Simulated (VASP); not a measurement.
# Lattice of Ti3Sn across functionals and dispersion corrections

How much does the cell of Ti3Sn depend on the functional? The levels: LDA, PBEsol, r2SCAN, r2SCAN + rVV10, r2SCAN + D4 and rev-vdW-DF2. The start is a computed cell from the Materials Project.

Calculated with VASP 6.6.1; LDA; plane waves and PAW (Ti_sv, Sn_d), in the first sound run; inputs show where later runs differ.

## (1) The structure

Before any relaxation, the start is as follows. The structure is orthorhombic, space group Cmcm (No. 63). Conventional cell: a = 5.733 Å, b = 10.497 Å, c = 4.741 Å, α = 90.00°, β = 90.00°, γ = 90.00°. Nearest to Ti lie 4 Sn at 2.87 Å and 8 Ti at 2.96 to 2.99 Å. Nearest to Ti lie 8 Ti at 2.77 to 2.99 Å and 4 Sn at 2.93 to 3.05 Å. Nearest to Sn lie 12 Ti at 2.87 to 3.05 Å. Farther neighbours are not listed.

## (2) Relaxation with LDA

The start need not lie at this functional's minimum. ISIF = 3 frees volume, shape and positions, and EDIFFG sets the threshold on forces and stress at which the search stops. LDA, the lowest rung, knows the local density alone.

The input, INCAR:

```
SYSTEM = Ti3Sn
PREC = Accurate
ENCUT = 520
EDIFF = 1E-06
NELM = 100
ISMEAR = -1
SIGMA = 0.05
LREAL = .FALSE.
ALGO = Normal
GGA = CA
NBANDS = 62
LASPH = .TRUE.
LORBIT = 11
LWAVE = .FALSE.
LCHARG = .FALSE.
KPAR = 8
IBRION = 2
NSW = 60
ISIF = 3
EDIFFG = -0.01
```

The input, POSCAR:

```
Ti3Sn
1.0
    2.8663782700     -5.2485497200      0.0000000000
    2.8663782700      5.2485497200      0.0000000000
    0.0000000000      0.0000000000      4.7414388800
Ti Sn
6 2
Direct
    0.1790675500      0.8209324500      0.7500000000
    0.8209324500      0.1790675500      0.2500000000
    0.1679894900      0.3144041700      0.7500000000
    0.3144041700      0.1679894900      0.2500000000
    0.8320105100      0.6855958300      0.2500000000
    0.6855958300      0.8320105100      0.7500000000
    0.6673000700      0.3326999300      0.7500000000
    0.3326999300      0.6673000700      0.2500000000
```

The input, KPOINTS:

```
Automatic mesh
0
Gamma
4 4 4
0 0 0
```

The projector-augmented-wave data sets are Ti_sv and Sn_d (PBE family, release 64).

Launch:

```console
$ mpirun -np 8 vasp_std
```

The log of the run:

```text
[banner, memory and clock lines left out]
running    8 mpi-ranks, on    1 nodes
 distrk:  each k-point on    1 cores,    8 groups
 distr:  one band on    1 cores,    1 groups

 POSCAR found type information on POSCAR TiSn
 POSCAR found :  2 types and       8 ions
|                                                                             |
|           W    W    AA    RRRRR   N    N  II  N    N   GGGG   !!!           |
|           W    W   A  A   R    R  NN   N  II  NN   N  G    G  !!!           |
|           W    W  A    A  R    R  N N  N  II  N N  N  G       !!!           |
|           W WW W  AAAAAA  RRRRR   N  N N  II  N  N N  G  GGG   !            |
|           WW  WW  A    A  R   R   N   NN  II  N   NN  G    G                |
|           W    W  A    A  R    R  N    N  II  N    N   GGGG   !!!           |
|                                                                             |
|     For optimal performance we recommend to set                             |
|       NCORE = 2 up to number-of-cores-per-socket                            |
|     NCORE specifies how many cores store one orbital (NPAR=cpu/NCORE).      |
|     This setting can greatly improve the performance of VASP for DFT.       |
|     The default, NCORE=1 might be grossly inefficient on modern             |
|     multi-core architectures or massively parallel machines. Do your        |
|     Unfortunately you need to use the default for GW and RPA                |
|     calculations (for HF NCORE is supported but not extensively tested      |
|     yet).                                                                   |
|                                                                             |

|                                                                             |
|               ----> ADVICE to this user running VASP <----                  |
|                                                                             |
|     You enforced a specific xc type in the INCAR file but a different       |
|     [... a line on the potential file left out ...]
|     I HOPE YOU KNOW WHAT YOU ARE DOING!                                     |
|                                                                             |

 LDA part: xc-table for (Slater(with rela. corr.)+CA(PZ))
 , standard interpolation
 POSCAR, INCAR and KPOINTS ok, starting setup
 FFT: planning ... GRIDC
 FFT: planning ... GRID_SOFT
 FFT: planning ... GRID
 WAVECAR not read
 entering main loop
       N       E                     dE             d eps       ncg     rms          rms(c)
DAV:   1     0.139441934010E+04    0.13944E+04   -0.48649E+04  2626   0.229E+03
DAV:   2     0.155210821100E+03   -0.12392E+04   -0.12165E+04  2604   0.679E+02
DAV:   3    -0.390778087560E+02   -0.19429E+03   -0.18755E+03  3204   0.232E+02
DAV:   4    -0.687240636221E+02   -0.29646E+02   -0.28888E+02  3848   0.757E+01
DAV:   5    -0.712398677479E+02   -0.25158E+01   -0.25033E+01  4104   0.186E+01    0.228E+01
DAV:   6    -0.634046515350E+02    0.78352E+01   -0.38429E+01  3462   0.343E+01    0.488E+00
DAV:   7    -0.635130212469E+02   -0.10837E+00   -0.47483E+00  3688   0.132E+01    0.494E+00
DAV:   8    -0.633565407372E+02    0.15648E+00   -0.14541E+00  3778   0.638E+00    0.334E+00
DAV:   9    -0.633335502368E+02    0.22991E-01   -0.46606E-01  3554   0.436E+00    0.119E+00
DAV:  10    -0.633326659287E+02    0.88431E-03   -0.10898E-01  3362   0.245E+00    0.417E-01
DAV:  11    -0.633334166176E+02   -0.75069E-03   -0.22709E-02  3400   0.101E+00    0.928E-02
DAV:  12    -0.633337830467E+02   -0.36643E-03   -0.17255E-03  4160   0.246E-01    0.309E-02
DAV:  13    -0.633337735455E+02    0.95012E-05   -0.16931E-04  3784   0.622E-02    0.213E-02
DAV:  14    -0.633337746134E+02   -0.10678E-05   -0.24110E-05  3536   0.271E-02    0.645E-03
DAV:  15    -0.633337737902E+02    0.82317E-06   -0.66845E-06  2736   0.166E-02
   1 F= -.63333774E+02 E0= -.63309132E+02  d E =-.633338E+02
 curvature:   0.00 expect dE= 0.000E+00 dE for cont linesearch  0.000E+00
 trial: gam= 0.00000 g(F)=  0.205E-02 g(S)=  0.736E+00 ort = 0.000E+00 (trialstep = 0.100E+01)
 search vector abs. value=  0.738E+00
 bond charge predicted
       N       E                     dE             d eps       ncg     rms          rms(c)
DAV:   1    -0.795351834727E+02   -0.16201E+02   -0.40543E+02  3370   0.154E+02    0.316E+01
DAV:   2    -0.649289196390E+02    0.14606E+02   -0.69833E+01  3340   0.580E+01    0.118E+01
DAV:   3    -0.632642225001E+02    0.16647E+01   -0.14565E+01  3442   0.237E+01    0.623E+00
DAV:   4    -0.633344765700E+02   -0.70254E-01   -0.66591E+00  3668   0.139E+01    0.481E+00
DAV:   5    -0.631999827258E+02    0.13449E+00   -0.20197E+00  3520   0.745E+00    0.122E+00
DAV:   6    -0.632445644739E+02   -0.44582E-01   -0.61327E-01  3684   0.374E+00    0.144E+00
DAV:   7    -0.633156956686E+02   -0.71131E-01   -0.19694E-01  3964   0.157E+00    0.144E+00
DAV:   8    -0.633346377041E+02   -0.18942E-01   -0.69003E-02  3764   0.144E+00    0.556E-01
DAV:   9    -0.633312078330E+02    0.34299E-02   -0.25860E-02  3358   0.884E-01    0.184E-01
DAV:  10    -0.633314106393E+02   -0.20281E-03   -0.19796E-03  3996   0.343E-01    0.691E-02
DAV:  11    -0.633313508359E+02    0.59803E-04   -0.34404E-04  3586   0.110E-01    0.336E-02
DAV:  12    -0.633313345428E+02    0.16293E-04   -0.65758E-05  3478   0.415E-02    0.110E-02
DAV:  13    -0.633313334349E+02    0.11079E-05   -0.15434E-05  3120   0.218E-02    0.468E-03
DAV:  14    -0.633313337130E+02   -0.27815E-06   -0.20991E-06  2106   0.103E-02
   2 F= -.63331334E+02 E0= -.63309885E+02  d E =0.244008E-02
[...]
3 F= -.63528677E+02 E0= -.63506180E+02  d E =-.194903E+00
[...]
4 F= -.63528686E+02 E0= -.63506223E+02  d E =-.194912E+00
[...]
5 F= -.63529401E+02 E0= -.63506875E+02  d E =-.715429E-03
[...]
6 F= -.63529627E+02 E0= -.63507033E+02  d E =-.940894E-03
 curvature:  -0.89 expect dE=-0.156E-03 dE for cont linesearch -0.161E-07
 trial: gam= 0.09349 g(F)=  0.233E-04 g(S)=  0.152E-03 ort = 0.442E-05 (trialstep = 0.107E+01)
 search vector abs. value=  0.186E-03
 bond charge predicted
       N       E                     dE             d eps       ncg     rms          rms(c)
DAV:   1    -0.635315295185E+02   -0.19022E-02   -0.69962E-02  3258   0.239E+00    0.338E-01
DAV:   2    -0.635300512912E+02    0.14782E-02   -0.11508E-02  2946   0.766E-01    0.162E-01
DAV:   3    -0.635299496552E+02    0.10164E-03   -0.40478E-03  3674   0.522E-01    0.149E-01
DAV:   4    -0.635296772123E+02    0.27244E-03   -0.23525E-03  3576   0.405E-01    0.463E-02
DAV:   5    -0.635296809185E+02   -0.37062E-05   -0.27831E-04  3748   0.109E-01    0.187E-02
DAV:   6    -0.635296928507E+02   -0.11932E-04   -0.55875E-05  3928   0.352E-02    0.160E-02
DAV:   7    -0.635296990161E+02   -0.61654E-05   -0.19410E-05  3172   0.188E-02    0.573E-03
DAV:   8    -0.635296994748E+02   -0.45867E-06   -0.31266E-06  2294   0.885E-03
   7 F= -.63529699E+02 E0= -.63507053E+02  d E =-.726285E-04
 trial-energy change:   -0.000073  1 .order   -0.000083   -0.000189    0.000024
 step:   0.9173(harm=  0.9553)  dis= 0.00067  next Energy=   -63.529701 (dE=-0.744E-04)
 reached required accuracy - stopping structural energy minimisation
```

Run time: 4 min. Hardware: 8 MPI ranks of Intel Xeon Platinum 8175M at 2.50GHz (Skylake/Cascade Lake), shared host; peak memory 3 GiB.

Lines that name or quote the potential files are left out of all logs, and their timing lines are given in words.

From OUTCAR (step 2):

```text
ion  position               nearest neighbor table
   1  0.179  0.821  0.750-   8 2.87   8 2.87   7 2.87   7 2.87
   2  0.821  0.179  0.250-   7 2.87   7 2.87   8 2.87   8 2.87
   3  0.168  0.314  0.750-   6 2.77   4 2.83   4 2.83   7 2.93   8 2.97   8 2.97   7 3.05
   4  0.314  0.168  0.250-   5 2.77   3 2.83   3 2.83   8 2.93   7 2.97   7 2.97   8 3.05
   5  0.832  0.686  0.250-   4 2.77   6 2.83   6 2.83   8 2.93   7 2.97   7 2.97   8 3.05
   6  0.686  0.832  0.750-   3 2.77   5 2.83   5 2.83   7 2.93   8 2.97   8 2.97   7 3.05
   7  0.667  0.333  0.750-   2 2.87   2 2.87   1 2.87   1 2.87   3 2.93   6 2.93   5 2.97   4 2.97
                             5 2.97   4 2.97   3 3.05   6 3.05
   8  0.333  0.667  0.250-   1 2.87   1 2.87   2 2.87   2 2.87   4 2.93   5 2.93   3 2.97   3 2.97
                             6 2.97   6 2.97   4 3.05   5 3.05

  LATTYP: Found a base centered orthorhombic cell.
 ALAT       =     5.7327565400
 B/A-ratio  =     1.8310736496
 C/A-ratio  =     0.8270783605

 Subroutine GETGRP returns: Found  8 space group operations
 (whereof  4 operations were pure point group operations)

The static configuration has the point symmetry C_2h.
 The point group associated with its full space group is D_2h.

 Found     21 irreducible k-points:

   k-points           NKPTS =     21   k-points in BZ     NKDIM =     21   number of bands    NBANDS=     62

   dimension x,y,z NGX =    48 NGY =   48 NGZ =   36
   dimension x,y,z NGXF=    96 NGYF=   96 NGZF=   72

   ENCUT  =  520.0 eV  38.22 Ry    6.18 a.u.  11.12 11.12  8.82*2*pi/ulx,y,z

   NELECT =     100.0000    total number of electrons

 k-points in reciprocal lattice and weights: Automatic mesh
   0.00000000  0.00000000  0.00000000       0.016
   0.25000000  0.00000000  0.00000000       0.062
   0.50000000  0.00000000  0.00000000       0.031
   0.25000000  0.25000000  0.00000000       0.031
   0.50000000  0.25000000  0.00000000       0.062
  -0.25000000  0.25000000  0.00000000       0.031
   0.50000000  0.50000000  0.00000000       0.016
   0.00000000  0.00000000  0.25000000       0.031
   0.25000000  0.00000000  0.25000000       0.125
[...]
-0.25000000  0.25000000  0.50000000       0.031
   0.50000000  0.50000000  0.50000000       0.016

 average (electrostatic) potential at core
       1 -70.2003       2 -70.2003       3 -70.0801       4 -70.0801       5 -70.0801
       6 -70.0801       7 -96.2161       8 -96.2161

 E-fermi :   9.8055

 k-point     1 :       0.0000    0.0000    0.0000
  band No.  band energies     occupation
    ...
     46       8.5460      2.00000
     47       8.7815      2.00000
     48       8.7861      2.00000
     49       9.1836      1.99999
     50       9.4261      1.99899
     51       9.9316      0.14877
     52      10.1304      0.00301
     53      10.2584      0.00023
     54      10.6671      0.00000
     55      10.8197      0.00000
    ...

 k-point     2 :       0.2500    0.0000    0.0000
  band No.  band energies     occupation
    ...
     46       8.7239      2.00000
     47       8.8075      2.00000
     48       9.0499      2.00000
     49       9.3642      1.99971
     50       9.5550      1.98676
     51      10.1944      0.00084
     52      10.2773      0.00016
     53      10.2878      0.00013
     54      10.5649      0.00000
     55      10.7882      0.00000
    ...

 k-point     3 :       0.5000    0.0000    0.0000
  band No.  band energies     occupation
    ...
     45       8.8802      2.00000
     46       9.0545      2.00000
     47       9.0796      2.00000
     48       9.2672      1.99996
     49       9.4566      1.99814
     50       9.9673      0.07569
     51      10.1088      0.00463
     52      10.4641      0.00000
     53      10.4873      0.00000
     54      10.7527      0.00000
    ...

  Total       -0.0285557     -0.0490365     -0.0749912      0.0000000     -0.0000000      0.0000000
  in kB       -0.3401952     -0.5841906     -0.8933976      0.0000000     -0.0000000      0.0000000
  external PRESSURE =      -0.6059278 kB  Pullay stress =       0.0000000 kB

  energy-cutoff  :      520.00
  volume of cell :      134.49
      direct lattice vectors                 reciprocal lattice vectors
     2.812568883 -5.144696148 -0.000000000     0.177773424 -0.097187470 -0.000000000
     2.812568883  5.144696148  0.000000000     0.177773424  0.097187470  0.000000000
     0.000000000 -0.000000000  4.647110576     0.000000000 -0.000000000  0.215187477

 POSITION                                       TOTAL-FORCE (eV/Angst)
 -----------------------------------------------------------------------------------
      2.81257      3.31097      3.48533         0.000000      0.008250      0.000000
      2.81257     -3.31097      1.16178         0.000000     -0.008250     -0.000000
      1.35016      0.75289      3.48533         0.002265      0.003107      0.000000
      1.35016     -0.75289      1.16178         0.002265     -0.003107     -0.000000
      4.27497     -0.75289      1.16178        -0.002265     -0.003107     -0.000000
      4.27497      0.75289      3.48533        -0.002265      0.003107      0.000000
      2.81257     -1.72146      3.48533         0.000000      0.007155      0.000000
      2.81257      1.72146      1.16178         0.000000     -0.007155     -0.000000
 -----------------------------------------------------------------------------------
    total drift:                                0.000000     -0.000000      0.000000

  FREE ENERGIE OF THE ION-ELECTRON SYSTEM (eV)
  ---------------------------------------------------
  free  energy   TOTEN  =       -63.5296994748 eV

  energy  without entropy=      -63.4844056797  energy(sigma->0) =      -63.50705258

 reached required accuracy - stopping structural energy minimisation

 total charge
# of ion       s       p       d       tot
------------------------------------------
    1        2.213   6.136   1.993  10.342
    2        2.213   6.136   1.993  10.342
    3        2.224   6.121   2.015  10.360
    4        2.224   6.121   2.015  10.360
    5        2.224   6.121   2.015  10.360
    6        2.224   6.121   2.015  10.360
    7        1.109   1.509  10.035  12.652
    8        1.109   1.509  10.035  12.652
--------------------------------------------------
tot         15.541  39.773  32.117  87.430

[... 3 further parts left out ...]
```

CONTCAR:

```
Ti3Sn
   1.00000000000000
     2.8125688833473332   -5.1446961481690021   -0.0000000000000000
     2.8125688833473332    5.1446961481690021    0.0000000000000000
     0.0000000000000000   -0.0000000000000000    4.6471105763590668
  Ti              Sn
     6     2
Direct
     0.1782155287049077    0.8217844712950924    0.7500000000000000
     0.8217844712950924    0.1782155287049077    0.2500000000000000
     0.1668524124215689    0.3131944436922393    0.7500000000000000
     0.3131944436922393    0.1668524124215689    0.2500000000000000
     0.8331475875784311    0.6868055563077607    0.2500000000000000
     0.6868055563077607    0.8331475875784311    0.7500000000000000
     0.6673044491187231    0.3326955508812771    0.7500000000000000
     0.3326955508812771    0.6673044491187231    0.2500000000000000
```

The k-mesh is coarse for a metal. The PAW data sets were made with PBE, though LDA sets exist; this is a small mismatch. The run keeps the 8 symmetry operations of its start, so it cannot find a distortion of lower symmetry.

Step by step:

| step | energy less that of the first step (eV) | largest force (eV/Å) | pressure (GPa) | volume (Å³) |
| --- | --- | --- | --- | --- |
| 1 | 0.0000 | 0.1097 | -7.16 | 142.66 |
| 2 | 0.0024 | 0.0657 | 8.75 | 126.83 |
| 3 | -0.1949 | 0.0636 | -0.08 | 134.47 |
| 4 | -0.1949 | 0.0626 | 0.07 | 134.31 |
| 5 | -0.1956 | 0.0350 | 0.08 | 134.32 |
| 6 | -0.1959 | 0.0122 | 0.08 | 134.32 |
| 7 | -0.1959 | 0.0082 | -0.06 | 134.49 |

| conventional cell, symmetrised | before | after | change |
| --- | --- | --- | --- |
| a (Å) | 5.733 | 5.625 | -1.9 % |
| b (Å) | 10.497 | 10.289 | -2.0 % |
| c (Å) | 4.741 | 4.647 | -2.0 % |
| volume (Å³/atom) | 17.83 | 16.81 | -5.7 % |

The relaxed structure:

```xyz
8
Lattice="2.8126 -5.1447 0.0000 2.8126 5.1447 0.0000 0.0000 0.0000 4.6471" Properties=species:S:1:pos:R:3 pbc="T T T"
Ti    2.8126    3.3110    3.4853
Ti    2.8126   -3.3110    1.1618
Ti    1.3502    0.7529    3.4853
Ti    1.3502   -0.7529    1.1618
Ti    4.2750   -0.7529    1.1618
Ti    4.2750    0.7529    3.4853
Sn    2.8126   -1.7215    3.4853
Sn    2.8126    1.7215    1.1618
```

Numbers from this step:

```
electrons                       : 100
bands                           : 62
irreducible k-points            : 21
symmetry operations             : 8
free energy (TOTEN)             : -63.5297 eV
energy at zero smearing         : -63.5071 eV
Fermi energy                    : 9.806 eV
pressure                        : -0.06059 GPa
metallic                        : yes
SCF cycles over all ionic steps : 72
```

It ends with a largest force of 0.008 eV/Å and a pressure of -0.06 GPa. The conventional cell has a = 5.625, b = 10.289 and c = 4.647 Å.

(Part 1 of 3 ends here.)

[Lines on the potential files, build, host, timing and source positions are cut from VASP's logs without a mark.]

[Logs are printed without paths, hosts, clocks, repeated set-up lines and the standing remarks that a program may print on its own settings, such as how far it seeks lower states.]

[Hosts, paths, dates, database ids (printed as entryN), source tags and the programs' standing remarks are cut or masked in the printed files.]

[A measured line is paired with the nearest computed mode of its activity, which favours agreement.]

[In band tables of VASP the shares of atoms and orbitals are scaled to a sum of 1 inside the atoms' spheres.]
